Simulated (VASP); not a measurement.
# HfOs (Pm-3m) in VASP: a series of runs

HfOs is run at these levels: r2SCAN; tasks: single point, relaxation of volume and atoms at fixed shape.

Everything below comes from runs of VASP 6.6.1. Logs are shortened: lines on timing, memory, paths and dates and some standing lists are left out, and cuts for length are marked.

## Step 1: The cell of the first run

It takes space group Pm-3m (No. 221, cubic). Conventional cell: a = 3.245 Å, b = 3.245 Å, c = 3.245 Å, α = 90.00°, β = 90.00°, γ = 90.00°. Within 3.7 Å of Hf (site symmetry m-3m) lie 8 Os at 2.81 Å and 6 Hf at 3.24 Å. Within 3.7 Å of Os (site symmetry m-3m) lie 8 Hf at 2.81 Å and 6 Os at 3.24 Å.

## Step 2: Single point, r2SCAN

POSCAR

```
HfOs
1.0
    3.2449430090      0.0000000000      0.0000000000
    0.0000000000      3.2449430090      0.0000000000
    0.0000000000      0.0000000000      3.2449430090
Hf Os
1 1
Direct
    0.0000000000      0.0000000000      0.0000000000
    0.5000000000      0.5000000000      0.5000000000
```

INCAR.step1

```
  PREC = Accurate
  ENCUT = 520
  ISMEAR = -1
  SIGMA = 0.05
  LREAL = F
  LASPH = T
  NELM = 60
  NBANDS = 16
  GGA = PE
  ALGO = Normal
  EDIFF = 1E-4
  LWAVE = T
  LCHARG = F
```

INCAR.step2

```
  PREC = Accurate
  ENCUT = 520
  EDIFF = 1E-6
  ISMEAR = -1
  SIGMA = 0.05
  LREAL = F
  LASPH = T
  NELM = 60
  ALGO = Normal
  ISIF = 2
  LWAVE = F
  LCHARG = F
  METAGGA = R2SCAN
  LMIXTAU = T
  NBANDS = 16
  ISTART = 1
```

KPOINTS

```
Automatic mesh
0
Gamma
  7 7 7
```

Potentials or basis: VASP PAW PBE potentials, release 64 (Hf_pv, Os).

On the command line:

```sh
cat potpaw_PBE.64/Hf_pv/POTCAR potpaw_PBE.64/Os/POTCAR > POTCAR
cp INCAR.step1 INCAR
mpirun -np 1 vasp_std > vasp.out
cp INCAR.step2 INCAR
mpirun -np 1 vasp_std > vasp.out
```

OUTCAR:

```text
PREC = Accurate
   ENCUT = 520
   EDIFF = 1E-6
   ISMEAR = -1
   LREAL = F
   LASPH = T
   NELM = 60
   ISIF = 2
   METAGGA = R2SCAN
   ISTART = 1

 ion  position               nearest neighbor table
   1  0.000  0.000  0.000-   2 2.81   2 2.81   2 2.81   2 2.81   2 2.81   2 2.81   2 2.81   2 2.81

   2  0.500  0.500  0.500-   1 2.81   1 2.81   1 2.81   1 2.81   1 2.81   1 2.81   1 2.81   1 2.81

  LATTYP: Found a simple cubic cell.
 ALAT       =     3.2449430090

  Lattice vectors:

 A1 = (   3.2449430090,   0.0000000000,   0.0000000000)
 A2 = (   0.0000000000,   3.2449430090,   0.0000000000)
 A3 = (   0.0000000000,   0.0000000000,   3.2449430090)

Analysis of symmetry for initial positions (statically):
=====================================================================
 Subroutine PRICEL returns:
 Original cell was already a primitive cell.

 Routine SETGRP: Setting up the symmetry group for a
 simple cubic supercell.

 Subroutine GETGRP returns: Found 48 space group operations
 (whereof 48 operations were pure point group operations)
 out of a pool of 48 trial point group operations.

The static configuration has the point symmetry O_h .

Analysis of symmetry for dynamics (positions and initial velocities):
=====================================================================
 Subroutine PRICEL returns:
 Original cell was already a primitive cell.

 Routine SETGRP: Setting up the symmetry group for a
 simple cubic supercell.

 Subroutine GETGRP returns: Found 48 space group operations
 (whereof 48 operations were pure point group operations)
 out of a pool of 48 trial point group operations.

The dynamic configuration has the point symmetry O_h .

 Subroutine INISYM returns: Found 48 space group operations
 (whereof 48 operations are pure point group operations),
 and found     1 'primitive' translations

----------------------------------------------------------------------------------------

                                     Primitive cell

  volume of cell :      34.1681

  direct lattice vectors                    reciprocal lattice vectors
     3.244943009  0.000000000  0.000000000     0.308171822  0.000000000  0.000000000
     0.000000000  3.244943009  0.000000000     0.000000000  0.308171822  0.000000000
     0.000000000  0.000000000  3.244943009     0.000000000  0.000000000  0.308171822

  length of vectors
     3.244943009  3.244943009  3.244943009     0.308171822  0.308171822  0.308171822

  position of ions in fractional coordinates (direct lattice)
     0.000000000  0.000000000  0.000000000
     0.500000000  0.500000000  0.500000000

  ion indices of the primitive-cell ions
   primitive index   ion index
                 1           1
                 2           2

----------------------------------------------------------------------------------------

 KPOINTS: Automatic mesh

Automatic generation of k-mesh.
 Grid dimensions read from file:
 generate k-points for:    7    7    7

 Generating k-lattice:

  Cartesian coordinates                     Fractional coordinates (reciprocal lattice)
     0.044024546  0.000000000  0.000000000     0.142857143  0.000000000  0.000000000
     0.000000000  0.044024546  0.000000000     0.000000000  0.142857143  0.000000000
     0.000000000  0.000000000  0.044024546     0.000000000  0.000000000  0.142857143

  Length of vectors
     0.044024546  0.044024546  0.044024546

  Shift w.r.t. Gamma in fractional coordinates (k-lattice)
     0.000000000  0.000000000  0.000000000

 Subroutine IBZKPT returns following result:
 ===========================================

 Found     20 irreducible k-points:

 Following reciprocal coordinates:
            Coordinates               Weight
  0.000000  0.000000  0.000000      1.000000
  0.142857  0.000000  0.000000      6.000000
  0.285714  0.000000  0.000000      6.000000
  0.428571  0.000000  0.000000      6.000000
  0.142857  0.142857  0.000000     12.000000
  0.285714  0.142857  0.000000     24.000000
[... 12 lines left out ...]
  0.428571  0.428571  0.285714     24.000000
  0.428571  0.428571  0.428571      8.000000
   k-points           NKPTS =     20   k-points in BZ     NKDIM =     20   number of bands    NBANDS=     16
   number of dos      NEDOS =    301   number of ions     NIONS =      2
   total plane-waves  NPLWV =  13824
   dimension x,y,z NGX =    24 NGY =   24 NGZ =   24
   dimension x,y,z NGXF=    48 NGYF=   48 NGZF=   48
   ions per type =               1   1
   NGX,Y,Z   is equivalent  to a cutoff of  12.30, 12.30, 12.30 a.u.
   NGXF,Y,Z  is equivalent  to a cutoff of  24.59, 24.59, 24.59 a.u.
 SYSTEM =  unknown system
   PREC   = accura    normal or accurate (medium, high low for compatibility)
   ISTART =      1    job   : 0-new  1-cont  2-samecut
   ICHARG =      0    charge: 1-file 2-atom 10-const
   ISPIN  =      1    spin polarized calculation?
   LNONCOLLINEAR =      F non collinear calculations
   LSORBIT =      F    spin-orbit coupling
   LASPH  =      T    aspherical Exc in radial PAW
   ENCUT  =  520.0 eV  38.22 Ry    6.18 a.u.   6.03  6.03  6.03*2*pi/ulx,y,z
   NELM   =     60;   NELMIN=  2; NELMDL=  0     # of ELM steps
   EDIFF  = 0.1E-05   stopping-criterion for ELM
   LREAL  =      F    real-space projection
   EDIFFG = 0.1E-04   stopping-criterion for IOM
   NSW    =      0    number of steps for IOM
   IBRION =     -1    ionic relax: 0-MD 1-quasi-New 2-CG
   NFREE  =      0    steps in history (QN), initial steepest desc. (CG)
   ISIF   =      2    stress and relaxation
   ISYM   =      2    0-nonsym 1-usesym 2-fastsym
   POTIM  = 0.5000    time-step for ionic-motion
   TEBEG  =    0.0;   TEEND  =   0.0 temperature during run
   PSTRESS=    0.0 pullay stress
   NELECT =      18.0000    total number of electrons
   NUPDOWN=      -1.0000    fix difference up-down
   EMIN   =  10.00;   EMAX   =-10.00  energy-range for DOS
   EFERMI =   0.00;   METHOD = LEGACY
   ISMEAR =    -1;   SIGMA  =   0.05  broadening in eV -4-tet -1-fermi 0-gaus
   EFERMI_NEDOS =   21; number of points for ismear=-14 and -15
   IALGO  =     38    algorithm
   IMIX   =      4    mixing-type and parameters
     AMIX     =   0.40;   BMIX     =  1.00
     AMIX_MAG =   1.60;   BMIX_MAG =  1.00
  volume/ion in A,a.u.               =      17.08       115.29
  Fermi-wavevector in a.u.,A,eV,Ry     =   1.322184  2.498566 23.785307  1.748171
  Thomas-Fermi vector in A             =   2.451884
   LORBIT       =      0    0 simple, 1 ext, 2 COOP (PROOUT), +10 PAW based schemes
   METAGGA = R2SCAN    functional components
   LHFCALC =     F    Hartree Fock is set to
   AEXX    =    0.0000 exact exchange contribution
   IVDW    =     0    specifies the selected vdW correction
   LEPSILON=     F    determine dielectric tensor
   LRPA    =     F    only Hartree local field effects (RPA)
 non-spin polarized calculation
  energy-cutoff  :      520.00
  volume of cell :       34.17
 maximum number of plane-waves:       939
   NGX = 13   NGY = 13   NGZ = 13

 number of electron      18.0000003 magnetization

 Free energy of the ion-electron system (eV)
  ---------------------------------------------------
  ext. energy  EPLUGINS =         0.00000000
  ---------------------------------------------------
  free energy    TOTEN  =       -99.83758089 eV

  energy without entropy =      -99.83464702  energy(sigma->0) =      -99.83611395

 E-fermi :   6.5697     XC(G=0): -13.8082

 val. band max:        6.5638287877   @ k =   0.4286   0.4286   0.0000
 cond. band min:       7.2949438912   @ k =   0.4286   0.1429   0.0000
 fundamental gap:      0.7311151034
 Fermi energy:         6.5696638449

 k-point     1 :       0.0000    0.0000    0.0000
  band No.  band energies     occupation
      1     -24.6496      2.00000
      2     -24.6496      2.00000
      3     -24.6496      2.00000
      4      -2.4965      2.00000
      5       1.5047      2.00000
      6       1.5048      2.00000
[... 8 lines left out ...]
     15      15.2392      0.00000
     16      15.2392      0.00000

 k-point     2 :       0.1429    0.0000    0.0000
  band No.  band energies     occupation
      1     -24.7277      2.00000
      2     -24.6465      2.00000
      3     -24.6465      2.00000
      4      -2.0192      2.00000
      5       1.7307      2.00000
      6       1.8390      2.00000
[... 8 lines left out ...]
     15      13.8956      0.00000
     16      17.5189      0.00000

 k-point     3 :       0.2857    0.0000    0.0000
  band No.  band energies     occupation
      1     -24.8990      2.00000
      2     -24.6397      2.00000
      3     -24.6397      2.00000
      4      -0.7107      2.00000
      5       2.3647      2.00000
      6       2.5243      2.00000
[... 8 lines left out ...]
     15      12.6319      0.00000
     16      18.8398      0.00000

 k-point     4 :       0.4286    0.0000    0.0000
  band No.  band energies     occupation
      1     -25.0326      2.00000
      2     -24.6342      2.00000
      3     -24.6342      2.00000
      4       1.0080      2.00000
      5       2.5668      2.00000
      6       3.1535      2.00000
[... 8 lines left out ...]
     15      13.2348      0.00000
     16      18.8397      0.00000
[... 248 lines left out ...]
 k-point    18 :       0.4286    0.2857    0.2857
  band No.  band energies     occupation
      1     -24.9597      2.00000
      2     -24.8346      2.00000
      3     -24.8226      2.00000
      4       2.3549      2.00000
      5       2.5823      2.00000
      6       3.5755      2.00000
[... 8 lines left out ...]
     15      16.1611      0.00000
     16      16.4577      0.00000

 k-point    19 :       0.4286    0.4286    0.2857
  band No.  band energies     occupation
      1     -24.9473      2.00000
      2     -24.9465      2.00000
      3     -24.8207      2.00000
      4       2.4857      2.00000
      5       2.7048      2.00000
      6       3.3737      2.00000
[... 8 lines left out ...]
     15      15.5265      0.00000
     16      16.6234      0.00000

 k-point    20 :       0.4286    0.4286    0.4286
  band No.  band energies     occupation
      1     -24.9435      2.00000
      2     -24.9435      2.00000
      3     -24.9400      2.00000
      4       3.0570      2.00000
      5       3.4321      2.00000
      6       3.4321      2.00000
[... 8 lines left out ...]
     15      16.0581      0.00000
     16      17.9184      0.00000

------------------------ aborting loop because EDIFF is reached ----------------------------------------

  FORCE on cell =-STRESS in cart. coord.  units (eV):
  Direction    XX          YY          ZZ          XY          YZ          ZX
  --------------------------------------------------------------------------------------
  -------------------------------------------------------------------------------------
  Total       -0.2660456     -0.2660456     -0.2660456     -0.0000000      0.0000000     -0.0000000
  in kB      -12.4751386    -12.4751386    -12.4751386     -0.0000000      0.0000000     -0.0000000
  external PRESSURE =     -12.4751386 kB  Pullay stress =       0.0000000 kB

 VOLUME and BASIS-vectors are now :
 -----------------------------------------------------------------------------
  energy-cutoff  :      520.00
  volume of cell :       34.17
      direct lattice vectors                 reciprocal lattice vectors
     3.244943009  0.000000000  0.000000000     0.308171822  0.000000000  0.000000000
     0.000000000  3.244943009  0.000000000     0.000000000  0.308171822  0.000000000
     0.000000000  0.000000000  3.244943009     0.000000000  0.000000000  0.308171822

 POSITION                                       TOTAL-FORCE (eV/Angst)
 -----------------------------------------------------------------------------------
      0.00000      0.00000      0.00000         0.000000      0.000000      0.000000
      1.62247      1.62247      1.62247         0.000000      0.000000      0.000000
 -----------------------------------------------------------------------------------
    total drift:                                0.000000      0.000000     -0.000000

  FREE ENERGIE OF THE ION-ELECTRON SYSTEM (eV)
  ---------------------------------------------------
  free  energy   TOTEN  =       -99.8375808897 eV

  energy  without entropy=      -99.8346470195  energy(sigma->0) =      -99.83611395
```

Wall time 84 s (1 thread of AMD EPYC 7R13, shared host); peak memory 0.12 GiB.

Results:

```
Free energy            : -99.8376 eV
Pressure               : -1.2 GPa
Band gap on the k mesh : zero (band 9 reaches 6.56 eV, above the bottom of band 10 at 6.37 eV)
```

Caveat: the PAW data sets were made with another functional, which shifts forces and pressure a little; spin-orbit coupling is left out, which moves the levels of the heavy elements.

## Step 3: Relaxation of volume and atoms at fixed shape, r2SCAN

This run uses another cell than the first one, of 16.99 Å³/atom, 0.995 times its volume.

POSCAR

```
HfOs
1.0
    3.2390000000      0.0000000000      0.0000000000
    0.0000000000      3.2390000000      0.0000000000
    0.0000000000      0.0000000000      3.2390000000
Hf Os
1 1
Direct
    0.0000000000      0.0000000000      0.0000000000
    0.5000000000      0.5000000000      0.5000000000
```

INCAR.step1

```
SYSTEM = HfOs
PREC     = Accurate       ! precision mode
ENCUT    = 600            ! plane-wave cutoff, eV
ISMEAR   = -1             ! smearing method
SIGMA    = 0.05           ! smearing width, eV
LREAL    = .False.        ! projectors in reciprocal space
LASPH    = .True.         ! aspherical terms in the spheres
NELM     = 100            ! most SCF steps
GGA      = PE             ! functional
ALGO     = Normal         ! electronic algorithm
EDIFF    = 1E-4           ! SCF threshold, eV
LWAVE    = .True.         ! write WAVECAR
LCHARG   = .False.        ! write CHGCAR
```

INCAR.step2

```
SYSTEM = HfOs
PREC     = Accurate       ! precision mode
ENCUT    = 600            ! plane-wave cutoff, eV
EDIFF    = 1E-6           ! SCF threshold, eV
ISMEAR   = -1             ! smearing method
SIGMA    = 0.05           ! smearing width, eV
LREAL    = .False.        ! projectors in reciprocal space
LASPH    = .True.         ! aspherical terms in the spheres
NELM     = 100            ! most SCF steps
ALGO     = Normal         ! electronic algorithm
ISIF     = 8              ! what is computed and relaxed
LWAVE    = .False.        ! write WAVECAR
LCHARG   = .False.        ! write CHGCAR
METAGGA  = R2SCAN         ! meta-GGA
LMIXTAU  = .True.       
IBRION   = 2              ! ionic algorithm
NSW      = 60             ! ionic steps
EDIFFG   = -0.03          ! ionic threshold
ISTART   = 1
```

KPOINTS

```
regular mesh
0
Gamma
  7 7 7
  0 0 0
```

Potentials or basis: VASP PAW PBE potentials, release 64 (Hf_pv, Os).

On the command line:

```sh
cat potpaw_PBE.64/Hf_pv/POTCAR potpaw_PBE.64/Os/POTCAR > POTCAR
cp INCAR.step1 INCAR
mpirun -np 1 vasp_std > vasp.out
cp INCAR.step2 INCAR
mpirun -np 1 vasp_std > vasp.out
```

Run time: 1.8 min. Hardware: 1 thread of AMD EPYC 7R13, shared host; peak memory 0.14 GiB.

It converged, with:

| Item | Value |
| --- | --- |
| Free energy | -99.8380 eV |
| Pressure after relaxing | 0.2 GPa |
| Band gap on the k mesh | zero (band 9 reaches 6.63 eV, above the bottom of band 10 at 6.41 eV) |

Final structure:
```
CELL_PARAMETERS angstrom
3.23900 0.00000 0.00000
0.00000 3.23900 0.00000
0.00000 0.00000 3.23900
ATOMIC_POSITIONS crystal
Hf 0.00000 0.00000 0.00000
Os 0.50000 0.50000 0.50000
```

Levels at points of the mesh, in eV from the Fermi level:
| k point | band 7 | band 8 | band 9 | band 10 | band 11 | band 12 |
| --- | --- | --- | --- | --- | --- | --- |
| (0.00, 0.00, 0.00) | -1.34 | -1.34 | -1.34 | 3.17 | 3.17 | 6.67 |

Caveat: the relaxation stopped at its first step, so nothing moved; the PAW data sets were made with another functional, which shifts forces and pressure a little; spin-orbit coupling is left out, which moves the levels of the heavy elements.
